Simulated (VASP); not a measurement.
# BiO (R3m) in VASP: further runs, part 2 of 2

VASP 6.6.1. The steps go on from the part before.

## Step 3: Relaxation of cell and atoms, LDA

Contents of INCAR:

```
SYSTEM = BiO
  PREC = Accurate
  ENCUT = 600
  EDIFF = 1E-7
  ISMEAR = -1
  SIGMA = 0.05
  LREAL = .FALSE.
  LASPH = .TRUE.
  NELM = 60
  ALGO = Normal
  ISIF = 3
  LWAVE = .FALSE.
  LCHARG = .FALSE.
  GGA = CA
  IBRION = 2
  NSW = 40
  EDIFFG = -0.005
```

Contents of KPOINTS:

```
Automatic mesh
0
G
  8 8 8
  0 0 0
```

Contents of POSCAR:

```
BiO
1.0
    1.9998985427      1.1546419620      3.1223286876
   -1.9998985427      1.1546419620      3.1223286876
    0.0000000000     -2.3092839240      3.1223286876
Bi O
1 1
Direct
    0.0072720000      0.0072720000      0.0072720000
    0.2677280000      0.2677280000      0.2677280000
```

Potentials or basis: VASP PAW LDA potentials, release 64 (Bi_d, O).

Command:

```console
$ cat potpaw_LDA.64/Bi_d/POTCAR potpaw_LDA.64/O/POTCAR > POTCAR
$ mpirun -np 1 vasp_std > vasp.out
```

OUTCAR:

```text
SYSTEM = BiO
   PREC = Accurate
   ENCUT = 600
   EDIFF = 1E-7
   ISMEAR = -1
   LREAL = .FALSE.
   LASPH = .TRUE.
   NELM = 60
   ISIF = 3
   GGA = CA
   IBRION = 2
   NSW = 40
   EDIFFG = -0.005

 ion  position               nearest neighbor table
   1  0.007  0.007  0.007-   2 2.41   2 2.41   2 2.41   2 2.44
   2  0.268  0.268  0.268-   1 2.41   1 2.41   1 2.41   1 2.44

  LATTYP: Found a trigonal (rhomboedric) cell.
 ALAT       =     3.8835201396
 COS(alpha) =     0.4696106438

  Lattice vectors:

 A1 = (   1.9998985427,   1.1546419620,   3.1223286876)
 A2 = (  -1.9998985427,   1.1546419620,   3.1223286876)
 A3 = (   0.0000000000,  -2.3092839240,   3.1223286876)

Analysis of symmetry for initial positions (statically):
=====================================================================
 Subroutine PRICEL returns:
 Original cell was already a primitive cell.

 Routine SETGRP: Setting up the symmetry group for a
 trigonal (rhombohedral) supercell.

 Subroutine GETGRP returns: Found  6 space group operations
 (whereof  6 operations were pure point group operations)
 out of a pool of 12 trial point group operations.

The static configuration has the point symmetry C_3v.

Analysis of symmetry for dynamics (positions and initial velocities):
=====================================================================
 Subroutine PRICEL returns:
 Original cell was already a primitive cell.

 Routine SETGRP: Setting up the symmetry group for a
 trigonal (rhombohedral) supercell.

 Subroutine GETGRP returns: Found  6 space group operations
 (whereof  6 operations were pure point group operations)
 out of a pool of 12 trial point group operations.

The dynamic configuration has the point symmetry C_3v.

 Subroutine INISYM returns: Found  6 space group operations
 (whereof  6 operations are pure point group operations),
 and found     1 'primitive' translations

[... 146 lines left out ...]

  FORCE on cell =-STRESS in cart. coord.  units (eV):
  Direction    XX          YY          ZZ          XY          YZ          ZX
  --------------------------------------------------------------------------------------
  -------------------------------------------------------------------------------------
  Total       -1.3546429     -1.3546429     -1.2780522      0.0000000     -0.0000000      0.0000000
  in kB      -50.1707091    -50.1707091    -47.3340879      0.0000000     -0.0000000      0.0000000
  external PRESSURE =     -49.2251687 kB  Pullay stress =       0.0000000 kB
[... 89 lines left out ...]
  FREE ENERGIE OF THE ION-ELECTRON SYSTEM (eV)
  ---------------------------------------------------
  free  energy   TOTEN  =       -11.3270548621 eV

  energy  without entropy=      -11.3161269508  energy(sigma->0) =      -11.32159091

[... ionic steps 4 to 18 ...]

--------------------------------------- Ionic step       19  -------------------------------------------

 number of electron      21.0000003 magnetization

------------------------ aborting loop because EDIFF is reached ----------------------------------------
[... 67 lines left out ...]
--------------------------------------- Ionic step       21  -------------------------------------------

 number of electron      21.0000003 magnetization

 Free energy of the ion-electron system (eV)
  ---------------------------------------------------
  ext. energy  EPLUGINS =         0.00000000
  ---------------------------------------------------
  free energy    TOTEN  =       -11.32733867 eV

  energy without entropy =      -11.31612463  energy(sigma->0) =      -11.32173165

 E-fermi :   7.1215     XC(G=0): -10.4455

 val. band max:        7.0887531206   @ k =   0.5000   0.3750   0.2500
 cond. band min:       7.1521187174   @ k =  -0.2500   0.5000   0.2500
 fundamental gap:      0.0633655968
 Fermi energy:         7.1215432747

 k-point     1 :       0.0000    0.0000    0.0000
  band No.  band energies     occupation
      1     -16.7005      2.00000
      2     -16.7005      2.00000
      3     -16.6756      2.00000
      4     -16.6368      2.00000
      5     -16.6368      2.00000
      6     -12.7408      2.00000
      7      -3.1028      2.00000
      8       2.4738      2.00000
      9       2.4738      2.00000
     10       2.7608      2.00000
     11       9.2484      0.00000
     12       9.2484      0.00000
     13       9.7749      0.00000
     14      12.7849      0.00000
[... 377 lines left out ...]
      1     -16.7611      2.00000
      2     -16.6763      2.00000
      3     -16.6660      2.00000
      4     -16.6402      2.00000
      5     -16.6146      2.00000
      6     -12.1353      2.00000
      7      -3.9951      2.00000
      8       1.6022      2.00000
      9       2.1333      2.00000
     10       3.0952      2.00000
     11       7.2084      0.29950
     12       9.2864      0.00000
     13       9.8862      0.00000
     14      15.1057      0.00000

 [... further k-points ...]

------------------------ aborting loop because EDIFF is reached ----------------------------------------

  FORCE on cell =-STRESS in cart. coord.  units (eV):
  Direction    XX          YY          ZZ          XY          YZ          ZX
  --------------------------------------------------------------------------------------
  -------------------------------------------------------------------------------------
  Total        0.0085912      0.0085912      0.0070420      0.0000000      0.0000000      0.0000000
  in kB        0.3384036      0.3384036      0.2773823      0.0000000      0.0000000      0.0000000
  external PRESSURE =       0.3180632 kB  Pullay stress =       0.0000000 kB
[... 17 lines left out ...]
  FREE ENERGIE OF THE ION-ELECTRON SYSTEM (eV)
  ---------------------------------------------------
  free  energy   TOTEN  =       -11.3273386730 eV

  energy  without entropy=      -11.3161246299  energy(sigma->0) =      -11.32173165

 reached required accuracy - stopping structural energy minimisation
```

CONTCAR:

```text
BiO
   1.00000000000000
     1.9686521226659881    1.1366018329811920    3.0297018177675064
    -1.9686521226659881    1.1366018329811920    3.0297018177675064
     0.0000000000000000   -2.2732036659623840    3.0297018177675064
  Bi              O
     1     1
Direct
     0.0064033807572915    0.0064033807572915    0.0064033807572915
     0.2685966192427070    0.2685966192427070    0.2685966192427070

  0.00000000E+00  0.00000000E+00  0.00000000E+00
  0.00000000E+00  0.00000000E+00  0.00000000E+00
```

It took 3.9 min on 1 thread of AMD EPYC 9R45 (Zen 5), shared host; peak memory 0.18 GiB.

Results:

- Free energy: -11.3273 eV
- Relaxed volume: 20.34 Å³/atom
- Relaxed cell: a = 3.788 Å, b = 3.788 Å, c = 3.788 Å, α = 62.63°, β = 62.63°, γ = 62.63°
- Space group after relaxing (to 0.05 Å): R3m (No. 160)
- Energy gained by relaxing: 20.5 meV/atom
- Ionic steps: 21
- Pressure after relaxing: 0.0 GPa
- Band gap on the k mesh: none (metal or under the smearing width)

Step by step:
| step | energy change (eV) | largest force (eV/Å) | pressure (GPa) | volume (Å³) |
| --- | --- | --- | --- | --- |
| 1 | 0.0000 | 0.0433 | -4.92 | 43.26 |
| 2 | -0.0227 | 0.0052 | 3.90 | 39.23 |
| 3 | -0.0407 | 0.0151 | -0.03 | 40.76 |
| 4 | -0.0407 | 0.0143 | 0.08 | 40.71 |
| 5 | -0.0408 | 0.0065 | -0.05 | 40.77 |
| 6 | -0.0408 | 0.0021 | -0.11 | 40.80 |
| 7 | -0.0408 | 0.0067 | 0.00 | 40.74 |
| 8 | -0.0408 | 0.0080 | 0.01 | 40.73 |
| 9 | -0.0408 | 0.0109 | 0.06 | 40.71 |
| 10 | -0.0408 | 0.0086 | 0.03 | 40.73 |
| 11 | -0.0408 | 0.0081 | 0.03 | 40.73 |
| 12 | -0.0409 | 0.0090 | 0.01 | 40.74 |
| 13 | -0.0409 | 0.0120 | -0.04 | 40.75 |
| 14 | -0.0409 | 0.0117 | -0.04 | 40.75 |
| 15 | -0.0409 | 0.0104 | -0.01 | 40.72 |
| 16 | -0.0409 | 0.0077 | 0.05 | 40.68 |
| 17 | -0.0409 | 0.0025 | 0.22 | 40.59 |
| 18 | -0.0409 | 0.0065 | 0.11 | 40.66 |
| 19 | -0.0409 | 0.0056 | 0.11 | 40.66 |
| 20 | -0.0410 | 0.0033 | 0.08 | 40.66 |
| 21 | -0.0410 | 0.0013 | 0.03 | 40.68 |

Final structure:
```xyz
2
Lattice="1.9687 1.1366 3.0297 -1.9687 1.1366 3.0297 0.0000 -2.2732 3.0297" Properties=species:S:1:pos:R:3 pbc="T T T"
Bi    0.0000    0.0000    0.0582
O     0.0000    0.0000    2.4413
```

Caveat: spin-orbit coupling is left out, which moves the levels of the heavy elements; an odd number of electrons without spin polarisation forces a metal; a magnetic or distorted state may lie lower.

## Step 4: Relaxation of cell and atoms, PBE

Contents of INCAR:

```
ALGO = Normal
EDIFF = 1E-6
EDIFFG = -0.02
ENCUT = 600
GGA = PE
IBRION = 2
ISIF = 3
ISMEAR = -1
LASPH = True
LCHARG = False
LREAL = False
LWAVE = False
NELM = 60
NSW = 60
PREC = Accurate
SIGMA = 0.05
```

Contents of KPOINTS:

```
k-points
0
Gamma
  8 8 8
```

POSCAR is that of step 3.

Potentials or basis: VASP PAW PBE potentials, release 64 (Bi_d, O).

Command:

```console
$ cat potpaw_PBE.64/Bi_d/POTCAR potpaw_PBE.64/O/POTCAR > POTCAR
$ mpirun -np 1 vasp_std > vasp.out
```

Run time: 51 s. Hardware: 1 thread of Intel Xeon Platinum 8375C at 2.90GHz (Ice Lake), shared host; peak memory 0.21 GiB.

It converged, with:

- Free energy: -9.9028 eV
- Relaxed volume: 21.74 Å³/atom
- Relaxed cell: a = 3.890 Å, b = 3.890 Å, c = 3.890 Å, α = 62.00°, β = 62.00°, γ = 62.00°
- Space group after relaxing (to 0.05 Å): R3m (No. 160)
- Energy gained by relaxing: 0.1 meV/atom
- Ionic steps: 3
- Pressure after relaxing: 0.0 GPa
- Largest force after relaxing: 0.015 eV/Å
- Band gap on the k mesh: none (metal or under the smearing width)

Forces in eV/Å, atoms in the order of the input:
```
Bi   0.000  0.000  0.015
O    0.000  0.000 -0.015
```

Step by step:
| step | energy change (eV) | largest force (eV/Å) | pressure (GPa) | volume (Å³) |
| --- | --- | --- | --- | --- |
| 1 | 0.0000 | 0.0148 | 0.36 | 43.26 |
| 2 | -0.0002 | 0.0149 | -0.20 | 43.56 |
| 3 | -0.0003 | 0.0152 | -0.03 | 43.48 |

Final structure:
```
Bi O
1.0
     2.00336    1.15664    3.12709
    -2.00336    1.15664    3.12709
     0.00000   -2.31328    3.12709
Bi O
1 1
Cartesian
  0.0000 0.0000 0.0687
  0.0000 0.0000 2.5111
```

Levels at points of the mesh, in eV from the Fermi level:
```tsv
k point	band 8	band 9	band 10	band 11	band 12	band 13
(0.00, 0.00, 0.00)	-4.36	-4.36	-4.11	2.07	2.07	2.37
(0.50, 0.00, 0.00)	-4.88	-4.68	-4.58	0.17	2.47	2.78
(0.50, 0.50, 0.00)	-5.73	-5.45	-2.77	-1.99	3.14	3.15
(0.50, 0.50, 0.50)	-5.15	-4.89	-4.89	0.39	2.26	2.26
```

Caveat: spin-orbit coupling is left out, which moves the levels of the heavy elements; an odd number of electrons without spin polarisation forces a metal; a magnetic or distorted state may lie lower.

## Step 5: Single point, PBE

Contents of INCAR:

```
PREC     = Accurate       # precision mode
ENCUT    = 500            # plane-wave cutoff, eV
EDIFF    = 1E-7           # SCF threshold, eV
ISMEAR   = 0              # smearing method
SIGMA    = 0.02           # smearing width, eV
LREAL    = False          # projectors in reciprocal space
LASPH    = True           # aspherical terms in the spheres
NELM     = 100            # most SCF steps
ALGO     = Normal         # electronic algorithm
ISIF     = 2              # what is computed and relaxed
LWAVE    = False          # write WAVECAR
LCHARG   = True           # write CHGCAR
GGA      = PE             # functional
LELF     = True           # ELF
LVHAR    = True
```

Contents of KPOINTS:

```
Automatic mesh
0
Gamma
  5 5 5
```

POSCAR is that of step 4.

Potentials or basis: VASP PAW PBE potentials, release 64 (Bi_d_GW, O_GW).

Command:

```console
$ cat potpaw_PBE.64/Bi_d_GW/POTCAR potpaw_PBE.64/O_GW/POTCAR > POTCAR
$ mpirun -np 1 vasp_std > vasp.out
```

Wall time 25 s (1 thread of Intel Xeon Platinum 8259CL at 2.50GHz (Skylake/Cascade Lake), shared host); peak memory 0.17 GiB.

The run converged. Its results:

* Free energy: -9.8966 eV
* Pressure: 0.0 GPa
* Largest force: 0.023 eV/Å
* Band gap on the k mesh: none (metal or under the smearing width)

Forces on the atoms (eV/Å):
```
Bi   0.000  0.000  0.023
O    0.000  0.000 -0.023
```

Stress tensor (GPa, compression positive):
```
-0.24  0.00  0.00
 0.00 -0.24  0.00
 0.00  0.00  0.50
```

Levels at points of the mesh, in eV from the Fermi level:
```tsv
k point	band 9	band 10	band 11	band 12	band 13	band 14
(0.00, 0.00, 0.00)	-4.13	-4.13	-3.87	2.33	2.33	2.63
```

Caveat: the k mesh is coarse (spacing up to 0.39 Å⁻¹), so the values aren't converged; the cutoff is under 1.25 times the usual one of these potentials, so pressure, stress and relaxed cells hold a basis-set (Pulay) error; spin-orbit coupling is left out, which moves the levels of the heavy elements; an odd number of electrons without spin polarisation forces a metal; a magnetic or distorted state may lie lower.

## Step 6: The reference run

An earlier run on the cell as given: functional PBEsol; potentials or basis VASP PAW PBE potentials, release 64 (Bi_d, O); cutoff 520 eV; k mesh 8 × 8 × 8; occupations fermi-dirac, width 0.05 eV; no spin polarisation.

* Pressure: -2.9 GPa
* Largest force: 0.036 eV/Å
* Band gap on the k mesh: none (metal or under the smearing width)

## Step 7: Summary

```csv
task,level,potentials or basis,cell,k mesh,cutoff (eV),smearing,ladder,mesh quality,gap on the mesh (eV),pressure (GPa),relaxed volume (Å³/atom),largest force (eV/Å)
relaxation of cell and atoms,PBEsol,"VASP PAW PBE potentials, release 64 (Bi_d, O)",relaxed,8 × 8 × 8,600,fermi-dirac 0.05 eV,gaps,not flagged,none,0.0,20.88,-
relaxation of cell and atoms,LDA,"VASP PAW LDA potentials, release 64 (Bi_d, O)",relaxed,8 × 8 × 8,600,fermi-dirac 0.05 eV,gaps,not flagged,none,0.0,20.34,-
relaxation of cell and atoms,PBE,"VASP PAW PBE potentials, release 64 (Bi_d, O)",relaxed,8 × 8 × 8,600,fermi-dirac 0.05 eV,gaps,not flagged,none,0.0,21.74,0.02
single point,PBE,"VASP PAW PBE potentials, release 64 (Bi_d_GW, O_GW)",as given,5 × 5 × 5,500,gaussian 0.02 eV,-,coarse,none,0.0,-,0.02
single point,PBEsol,"VASP PAW PBE potentials, release 64 (Bi_d, O)",as given,8 × 8 × 8,520,fermi-dirac 0.05 eV,free,not flagged,none,-2.9,-,0.04
```

Alike in all rows: no spin polarisation.

Caveats: some runs use coarse meshes; spin-orbit coupling is left out, which moves the levels of the heavy elements; an odd number of electrons without spin polarisation forces a metal; a magnetic or distorted state may lie lower; the PAW data sets were made with another functional, which shifts forces and pressure a little (some runs); the cutoff is under 1.25 times the usual one of these potentials, so pressure, stress and relaxed cells hold a basis-set (Pulay) error (some runs).

Absolute energies hang on the potentials; compare differences alone.
